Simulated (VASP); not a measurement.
# Fe3PO7 (Grattarolaite): cell size against the level of theory, part 2 of 6

Aim: relax Fe3PO7 (Grattarolaite) at several levels and hold each cell against experiment. The start is a cell from a database of measured crystal structures.

VASP 6.6.1, plane waves and PAW; the level of theory is named at each step.

So far: Set-up; Relaxation with LDA.

### 2. Relaxation with LDA (continued)

Level of this step: LDA, spin-polarised from a ferromagnetic start; plane waves and PAW (Fe, P, O) (VASP).

From OUTCAR (step 2):

```text
ion  position               nearest neighbor table
   1  0.539  0.148  0.539-   6 1.89   9 1.92   7 1.92   8 1.92   5 2.19
   2  0.539  0.539  0.148-   7 1.89  10 1.92   8 1.92   6 1.92   5 2.19
   3  0.148  0.539  0.539-   8 1.89  11 1.92   7 1.92   6 1.92   5 2.19
   4  0.000  0.000  0.000-   9 1.50  11 1.50  10 1.50   5 1.57
   5  0.229  0.229  0.229-   4 1.57   3 2.19   1 2.19   2 2.19
   6  0.389  0.767  0.389-   1 1.89   2 1.92   3 1.92
   7  0.389  0.389  0.767-   2 1.89   1 1.92   3 1.92
   8  0.767  0.389  0.389-   3 1.89   2 1.92   1 1.92
   9  0.833  0.144  0.833-   4 1.50   1 1.92
  10  0.833  0.833  0.144-   4 1.50   2 1.92
  11  0.144  0.833  0.833-   4 1.50   3 1.92

  LATTYP: Found a trigonal (rhomboedric) cell.
 ALAT       =     5.1573989676
 COS(alpha) =    -0.2048686873

 Subroutine GETGRP returns: Found  6 space group operations
 (whereof  6 operations were pure point group operations)

The static configuration has the point symmetry C_3v.

 Found     13 irreducible k-points:

   k-points           NKPTS =     13   k-points in BZ     NKDIM =     13   number of bands    NBANDS=     58

   dimension x,y,z NGX =    40 NGY =   40 NGZ =   40
   dimension x,y,z NGXF=    80 NGYF=   80 NGZF=   80

   ENCUT  =  560.0 eV  41.16 Ry    6.42 a.u.   9.95  9.95  9.95*2*pi/ulx,y,z

   NELECT =      71.0000    total number of electrons

 k-points in reciprocal lattice and weights: Automatic mesh
   0.00000000  0.00000000  0.00000000       0.016
   0.25000000  0.00000000 -0.00000000       0.094
   0.50000000  0.00000000 -0.00000000       0.047
   0.25000000  0.25000000 -0.00000000       0.094
   0.50000000  0.25000000 -0.00000000       0.188
  -0.25000000  0.25000000  0.00000000       0.094
   0.50000000  0.50000000 -0.00000000       0.047
   0.25000000  0.25000000  0.25000000       0.031
   0.50000000  0.25000000  0.25000000       0.094
  -0.25000000  0.25000000  0.25000000       0.094
   0.50000000  0.50000000  0.25000000       0.094
  -0.25000000  0.50000000  0.25000000       0.094
   0.50000000  0.50000000  0.50000000       0.016

 average (electrostatic) potential at core
       1 -44.9797       2 -44.9797       3 -44.9797       4 -86.1266       5 -72.7084
       6 -72.3603       7 -72.3603       8 -72.3603       9 -71.1551      10 -71.1551
      11 -71.1551

 E-fermi :   4.3393

 spin component 1
 k-point     1 :       0.0000    0.0000    0.0000
  band No.  band energies     occupation
    ...
     33       3.8301      0.99996
     34       3.8708      0.99991
     35       4.0931      0.99279
     36       4.1051      0.99084
     37       4.1051      0.99084
     38       4.6431      0.00229
     39       5.4560      0.00000
     40       5.8893      0.00000
     41       5.8893      0.00000
     42       6.0882      0.00000
    ...

 k-point     2 :       0.2500    0.0000   -0.0000
  band No.  band energies     occupation
    ...
     33       3.8950      0.99986
     34       3.9172      0.99978
     35       4.0772      0.99474
     36       4.1097      0.98996
     37       4.2600      0.82993
     38       4.8130      0.00008
     39       5.5230      0.00000
     40       5.6735      0.00000
     41       5.9506      0.00000
     42       6.1525      0.00000
    ...

 k-point     3 :       0.5000    0.0000   -0.0000
  band No.  band energies     occupation
    ...
     32       3.7871      0.99998
     33       3.7878      0.99998
     34       3.9262      0.99974
     35       4.0565      0.99651
     36       4.3179      0.60526
     37       4.6083      0.00459
     38       4.8649      0.00003
     39       5.1501      0.00000
     40       5.5757      0.00000
     41       6.0311      0.00000
    ...

 k-point     4 :       0.2500    0.2500   -0.0000
  band No.  band energies     occupation
    ...
     32       3.8461      0.99995
     33       3.8549      0.99994
     34       3.9686      0.99940
     35       3.9989      0.99890
     36       4.1756      0.96348
     37       4.6129      0.00418
     38       4.8551      0.00003
     39       5.3980      0.00000
     40       5.7322      0.00000
     41       5.8742      0.00000
    ...

 k-point     5 :       0.5000    0.2500   -0.0000
  band No.  band energies     occupation
    ...
     31       3.5496      1.00000
     32       3.7368      0.99999
     33       3.7980      0.99998
     34       3.8624      0.99993
     35       4.0933      0.99275
     36       4.4034      0.21710
     37       4.6474      0.00210
     38       5.0107      0.00000
     39       5.3177      0.00000
     40       5.5194      0.00000
    ...

 k-point     6 :      -0.2500    0.2500    0.0000
  band No.  band energies     occupation
    ...
     32       3.6628      1.00000
     33       3.7854      0.99998
     34       3.9239      0.99975
     35       4.0947      0.99255
     36       4.2404      0.87840
     37       4.3916      0.25991
     38       4.9381      0.00001
     39       5.3470      0.00000
     40       5.8790      0.00000
     41       5.9969      0.00000
    ...

  Total        0.0228141      0.0228141      0.0727511      0.0000000      0.0000000      0.0000000
  in kB        0.3347261      0.3347261      1.0673984      0.0000000      0.0000000      0.0000000
  external PRESSURE =       0.5789502 kB  Pullay stress =       0.0000000 kB

  energy-cutoff  :      560.00
  volume of cell :      109.20
      direct lattice vectors                 reciprocal lattice vectors
     3.839651124  2.216823610  2.138204388     0.130220164  0.075182647  0.155894046
    -3.839651124  2.216823610  2.138204388    -0.130220164  0.075182647  0.155894046
     0.000000000 -4.433647220  2.138204388     0.000000000 -0.150365294  0.155894046

 POSITION                                       TOTAL-FORCE (eV/Angst)
 -----------------------------------------------------------------------------------
      1.40539     -0.81140      2.60871         0.001348     -0.000778      0.000479
      0.00000      1.62281      2.60871         0.000000      0.001557      0.000479
     -1.40539     -0.81140      2.60871        -0.001348     -0.000778      0.000479
      0.00000      0.00000      6.31707         0.000000      0.000000      0.004808
      0.00000      0.00000      1.52595         0.000000     -0.000000     -0.000086
     -1.44342      0.83336      3.32782        -0.002047      0.001182      0.004594
      0.00000     -1.66672      3.32782         0.000000     -0.002364      0.004594
      1.44342      0.83336      3.32782         0.002047      0.001182      0.004594
      2.56200     -1.47917      3.87680        -0.002717      0.001568     -0.006647
      0.00000      2.95834      3.87680         0.000000     -0.003137     -0.006647
     -2.56200     -1.47917      3.87680         0.002717      0.001568     -0.006647
 -----------------------------------------------------------------------------------
    total drift:                                0.000000      0.000000     -0.001691

  FREE ENERGIE OF THE ION-ELECTRON SYSTEM (eV)
  ---------------------------------------------------
  free  energy   TOTEN  =       -89.6004434853 eV

  energy  without entropy=      -89.5402873487  energy(sigma->0) =      -89.57036542

 reached required accuracy - stopping structural energy minimisation

 total charge
# of ion       s       p       d       tot
------------------------------------------
    1        0.448   0.697   6.431   7.577
    2        0.448   0.697   6.431   7.577
    3        0.448   0.697   6.431   7.577
    4        0.911   1.538   0.000   2.449
    5        1.537   3.585   0.000   5.123
    6        1.562   3.406   0.000   4.968
    7        1.562   3.406   0.000   4.968
    8        1.562   3.406   0.000   4.968
    9        1.546   3.612   0.000   5.158
   10        1.546   3.612   0.000   5.158
   11        1.546   3.612   0.000   5.158
--------------------------------------------------
tot         13.118  28.269  19.293  60.680

 magnetization (x)
# of ion       s       p       d       tot
------------------------------------------
    1        0.000   0.000   0.001   0.001
    2        0.000   0.000   0.001   0.001
    3        0.000   0.000   0.001   0.001
    4       -0.000  -0.000   0.000  -0.000
    5       -0.000  -0.000   0.000  -0.000
    6        0.000   0.000   0.000   0.000
    7        0.000   0.000   0.000   0.000
    8        0.000   0.000   0.000   0.000
    9        0.000   0.000   0.000   0.000
   10        0.000   0.000   0.000   0.000
   11        0.000   0.000   0.000   0.000
--------------------------------------------------
tot          0.000   0.000   0.002   0.002

[... 6 further parts left out ...]
```

CONTCAR:

```
Fe3PO7
   1.00000000000000
     3.8396511242122111    2.2168236101884626    2.1382043877002812
    -3.8396511242122111    2.2168236101884626    2.1382043877002812
     0.0000000000000000   -4.4336472202876056    2.1382043877068169
  Fe              P               O
     3     1     7
Direct
     0.5286892599851151    0.1626688233522923    0.5286892599851138
     0.5286892599851172    0.5286892599851172    0.1626688233522931
     0.1626688233522924    0.5286892599851151    0.5286892599851138
     0.9847938018989348    0.9847938018989348    0.9847938018989231
     0.2378866997994407    0.2378866997994407    0.2378866997994507
     0.3934794524710975    0.7694045982182434    0.3934794524711008
     0.3934794524710965    0.3934794524710965    0.7694045982182458
     0.7694045982182434    0.3934794524710975    0.3934794524711008
     0.8267854989850616    0.1595376538485239    0.8267854989850600
     0.8267854989850669    0.8267854989850669    0.1595376538485274
     0.1595376538485239    0.8267854989850616    0.8267854989850600
```

The moments of the start collapse, so the state is non-magnetic; other starts or orders were not tried. The k-mesh is coarse for a metal. The PAW data sets were made with PBE, though LDA sets exist; this is a small mismatch. After so large a change of volume the plane waves of the start cell no longer fit, so the final stress carries a basis-set error. Oxides and halides of Fe are often magnetic insulators, and a metal at this level, without U or exact exchange, may be an artefact. The run keeps the 6 symmetry operations of its start, so it cannot find a distortion of lower symmetry.

Relaxation path (22 of 26):

| step | energy less that of the first step (eV) | largest force (eV/Å) | pressure (GPa) | volume (Å³) |
| --- | --- | --- | --- | --- |
| 1 | 0.0000 | 1.7645 | -3.29 | 126.99 |
| 2 | 0.0270 | 2.8417 | -5.64 | 122.67 |
| 3 | -0.1343 | 1.0422 | -4.65 | 124.96 |
| 5 | 0.6849 | 3.3902 | 33.62 | 98.75 |
| 6 | -0.4344 | 1.9586 | -6.00 | 113.83 |
| 7 | -0.3931 | 2.6397 | 10.28 | 106.11 |
| 8 | -0.5256 | 2.2494 | 0.45 | 110.38 |
| 9 | -0.5842 | 2.0731 | 4.13 | 108.46 |
| 11 | -0.6824 | 1.4857 | 5.63 | 107.48 |
| 12 | -0.8230 | 0.7156 | 3.32 | 107.96 |
| 13 | -0.8281 | 0.9868 | 2.90 | 108.06 |
| 14 | -0.8501 | 0.7226 | 1.65 | 108.58 |
| 15 | -0.8718 | 0.2225 | -1.15 | 109.79 |
| 16 | -0.8762 | 0.0915 | -0.70 | 109.58 |
| 18 | -0.8821 | 0.1325 | 0.07 | 109.17 |
| 19 | -0.8827 | 0.1546 | -0.02 | 109.13 |
| 20 | -0.8845 | 0.0876 | 0.08 | 109.09 |
| 21 | -0.8848 | 0.0629 | 0.15 | 109.06 |
| 22 | -0.8855 | 0.0481 | 0.06 | 109.12 |
| 24 | -0.8861 | 0.0157 | 0.00 | 109.20 |
| 25 | -0.8861 | 0.0159 | 0.00 | 109.20 |
| 26 | -0.8862 | 0.0074 | 0.06 | 109.20 |

| conventional cell, symmetrised | before | after | change |
| --- | --- | --- | --- |
| a (Å) | 8.006 | 7.679 | -4.1 % |
| b (Å) | 8.006 | 7.679 | -4.1 % |
| c (Å) | 6.863 | 6.415 | -6.5 % |
| volume (Å³/atom) | 11.54 | 9.93 | -14.0 % |

The atoms that moved most (Å, as changes of fractional coordinates times the final cell):

| atom | dx | dy | dz | length |
| --- | --- | --- | --- | --- |
| Fe2 | 0.000 | -0.111 | -0.016 | 0.112 |
| Fe1 | -0.096 | 0.055 | -0.016 | 0.112 |
| Fe3 | 0.096 | 0.055 | -0.016 | 0.112 |
| P4 | 0.000 | 0.000 | -0.098 | 0.098 |
| O10 | 0.000 | -0.096 | 0.007 | 0.097 |
| O9 | -0.084 | 0.048 | 0.007 | 0.097 |
| O11 | 0.084 | 0.048 | 0.007 | 0.097 |
| O5 | 0.000 | 0.000 | 0.058 | 0.058 |

Final coordinates:

```xyz
11
Lattice="3.8397 2.2168 2.1382 -3.8397 2.2168 2.1382 0.0000 -4.4336 2.1382" Properties=species:S:1:pos:R:3 pbc="T T T"
Fe    1.4054   -0.8114    2.6087
Fe    0.0000    1.6228    2.6087
Fe   -1.4054   -0.8114    2.6087
P     0.0000    0.0000   -0.0975
O     0.0000    0.0000    1.5260
O    -1.4434    0.8334    3.3278
O     0.0000   -1.6667    3.3278
O     1.4434    0.8334    3.3278
O     2.5620   -1.4792    3.8768
O     0.0000    2.9583    3.8768
O    -2.5620   -1.4792    3.8768
```

This step gave:

```yaml
electrons: 71
bands: 58
irreducible_k_points: 13
symmetry_operations: 6
free_energy_toten: -89.6004 eV
energy_at_zero_smearing: -89.5704 eV
fermi_energy: 4.339 eV
pressure: 0.05790 GPa
moment_of_the_cell_from_the_last_line_of_the_log: 0 μB
metallic: yes
scf_cycles_over_all_ionic_steps: 223
```

Spin moment in the PAW sphere by atom:

| atom | spin moment in the PAW sphere (μB) |
| --- | --- |
| Fe1 | 0.0010 |
| Fe2 | 0.0010 |
| Fe3 | 0.0010 |
| P4 | 0.0000 |
| O5 | 0.0000 |
| O6 | 0.0000 |
| O7 | 0.0000 |
| O8 | 0.0000 |
| O9 | 0.0000 |
| O10 | 0.0000 |
| O11 | 0.0000 |

It ends with a largest force of 0.007 eV/Å and a pressure of 0.06 GPa. The volume lies -14.0 % from that of the database's start, which holds the thermal and zero-point expansion of its experiment. That is far more than a functional's usual error. The conventional cell has a = 7.679 and c = 6.415 Å. The moments are lost on the way, which shrinks a magnet's cell; a magnetic solution may have been missed.

Measured cost of this study's runs, whether or not they are used above (VASP, cell relaxation, Fe3PO7, 11 atoms, k-mesh 4×4×4, cutoff 560 eV), all on 8 MPI ranks of Intel Xeon Platinum 8175M at 2.50GHz (Skylake/Cascade Lake), shared host:

| level | wall time |
| --- | --- |
| LDA, spin-polarised | 11 min |
| PBEsol, spin-polarised | 8.6 min |
| r2SCAN, spin-polarised | 19 min |
| r2SCAN+rVV10, spin-polarised | 44 min |
| optB88-vdW, spin-polarised | 29 min |
| AM05, spin-polarised | 8.6 min |
| PBEsol+D3(BJ), spin-polarised | 6.7 min |

(Part 2 of 6 ends here.)

[Lines on the potential files, build, host, timing and source positions are cut from VASP's logs without a mark.]

[Logs are printed without paths, hosts, clocks, repeated set-up lines and the standing remarks that a program may print on its own settings, such as how far it seeks lower states.]

[Hosts, paths, dates, database ids (printed as entryN), source tags and the programs' standing remarks are cut or masked in the printed files.]

[A measured line is paired with the nearest computed mode of its activity, which favours agreement.]

[In band tables of VASP the shares of atoms and orbitals are scaled to a sum of 1 inside the atoms' spheres.]
